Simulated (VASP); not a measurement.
# YCo (Cmcm) in VASP: notebook, part 2 of 2

VASP 6.6.1. Earlier steps stand in the parts before.

**3. Single point, PBEsol (24.47 Å³/atom)**

This run uses another cell than the first one, of 24.47 Å³/atom.

INCAR reads:

```
ALGO     = Normal         # electronic algorithm
EDIFF    = 1E-7           # SCF threshold, eV
ENCUT    = 520            # plane-wave cutoff, eV
GGA      = PS             # functional
ISIF     = 2              # what is computed and relaxed
ISMEAR   = -1             # smearing method
LASPH    = True           # aspherical terms in the spheres
LCHARG   = True           # write CHGCAR
LELF     = True           # ELF
LREAL    = False          # projectors in reciprocal space
LVHAR    = True         
LWAVE    = False          # write WAVECAR
NBANDS   = 28             # bands
NELM     = 80             # most SCF steps
PREC     = Accurate       # precision mode
SIGMA    = 0.03           # smearing width, eV
```

KPOINTS reads:

```
k-points
0
Gamma
  9 9 9
```

POSCAR reads:

```
YCo
1.0
    2.1847636451     -5.5109802194      0.0000000000
    2.1847636451      5.5109802194      0.0000000000
    0.0000000000      0.0000000000      4.0646890362
Y Co
2 2
Direct
    0.1427775600      0.8572224400      0.7500000000
    0.8572224400      0.1427775600      0.2500000000
    0.4467931400      0.5532068600      0.7500000000
    0.5532068600      0.4467931400      0.2500000000
```

Potentials or basis: VASP PAW PBE potentials, release 64 (Y_sv, Co).

The run is started by

```bash
> cat potpaw_PBE.64/Y_sv/POTCAR potpaw_PBE.64/Co/POTCAR > POTCAR
> mpirun -np 1 vasp_std > vasp.out
```

OUTCAR:

```text
EDIFF = 1E-7
   ENCUT = 520
   GGA = PS
   ISIF = 2
   ISMEAR = -1
   LASPH = True
   LREAL = False
   NELM = 80
   PREC = Accurate

 ion  position               nearest neighbor table
   1  0.143  0.857  0.750-   3 3.07   3 3.07   4 3.14   4 3.14   4 3.14   4 3.14   3 3.35   2 3.75
                             2 3.75   2 3.81   2 3.81   2 3.81   2 3.81
   2  0.857  0.143  0.250-   4 3.07   4 3.07   3 3.14   3 3.14   3 3.14   3 3.14   4 3.35   1 3.75
                             1 3.75   1 3.81   1 3.81   1 3.81   1 3.81
[... 952 lines left out ...]
  Direction    XX          YY          ZZ          XY          YZ          ZX
  --------------------------------------------------------------------------------------
  -------------------------------------------------------------------------------------
  Total       -8.7162591     -8.6769951     -9.0499760      0.0000000      0.0000000      0.0000000
  in kB     -142.6757219   -142.0330136   -148.1383057      0.0000000      0.0000000      0.0000000
  external PRESSURE =    -144.2823471 kB  Pullay stress =       0.0000000 kB

 VOLUME and BASIS-vectors are now :
 -----------------------------------------------------------------------------
  energy-cutoff  :      520.00
  volume of cell :       97.88
      direct lattice vectors                 reciprocal lattice vectors
     2.184763645 -5.510980219  0.000000000     0.228857708 -0.090727961  0.000000000
     2.184763645  5.510980219  0.000000000     0.228857708  0.090727961  0.000000000
     0.000000000  0.000000000  4.064689036     0.000000000  0.000000000  0.246021280

 POSITION                                       TOTAL-FORCE (eV/Angst)
 -----------------------------------------------------------------------------------
      2.18476      3.93729      3.04852         0.000000      0.540284     -0.000000
      2.18476     -3.93729      1.01617         0.000000     -0.540284     -0.000000
      2.18476      0.58644      3.04852         0.000000     -0.711168     -0.000000
      2.18476     -0.58644      1.01617         0.000000      0.711168      0.000000
 -----------------------------------------------------------------------------------
    total drift:                               -0.000000     -0.000000     -0.000000

  FREE ENERGIE OF THE ION-ELECTRON SYSTEM (eV)
  ---------------------------------------------------
  free  energy   TOTEN  =       -28.7744096236 eV

  energy  without entropy=      -28.7602198179  energy(sigma->0) =      -28.76731472
```

OSZICAR:

```text
N       E                     dE             d eps       ncg     rms          rms(c)
DAV:   1     0.293348607716E+03    0.29335E+03   -0.18171E+04  7000   0.147E+03
DAV:   2    -0.648796916616E+01   -0.29984E+03   -0.29118E+03  7024   0.375E+02
[... 13 lines left out ...]
DAV:  16    -0.287746308684E+02   -0.20187E-03   -0.11871E-03 10160   0.159E-01    0.235E-01
DAV:  17    -0.287744352954E+02    0.19557E-03   -0.45206E-04 10584   0.118E-01    0.692E-02
DAV:  18    -0.287744098780E+02    0.25417E-04   -0.93383E-05 10120   0.463E-02    0.892E-03
DAV:  19    -0.287744100589E+02   -0.18090E-06   -0.39255E-06  7424   0.918E-03    0.786E-03
DAV:  20    -0.287744096238E+02    0.43502E-06   -0.99254E-07  7976   0.502E-03    0.285E-03
DAV:  21    -0.287744096236E+02    0.22510E-09   -0.12573E-07  5148   0.213E-03
   1 F= -.28774410E+02 E0= -.28767315E+02  d E =-.141898E-01
```

Run time: 5.5 min. Hardware: 1 thread of Intel Xeon Platinum 8488C (Sapphire Rapids), shared host; peak memory 0.49 GiB.

What came out:

| Item | Value |
| --- | --- |
| Free energy | -28.7744 eV |
| Pressure | -14.4 GPa |
| Largest force | 0.711 eV/Å |
| Band gap on the k mesh | zero (bands 20 and 21 overlap by 0.22 eV) |

Forces on the atoms (eV/Å):
```
Y    0.000  0.540  0.000
Y    0.000 -0.540  0.000
Co   0.000 -0.711  0.000
Co   0.000  0.711  0.000
```

Caveat: the cell stands under tension; the PAW data sets were made with another functional, which shifts forces and pressure a little; the run has no spin polarisation. Spin polarisation is off, so any magnetic state and its effect on volume and gap are missing.
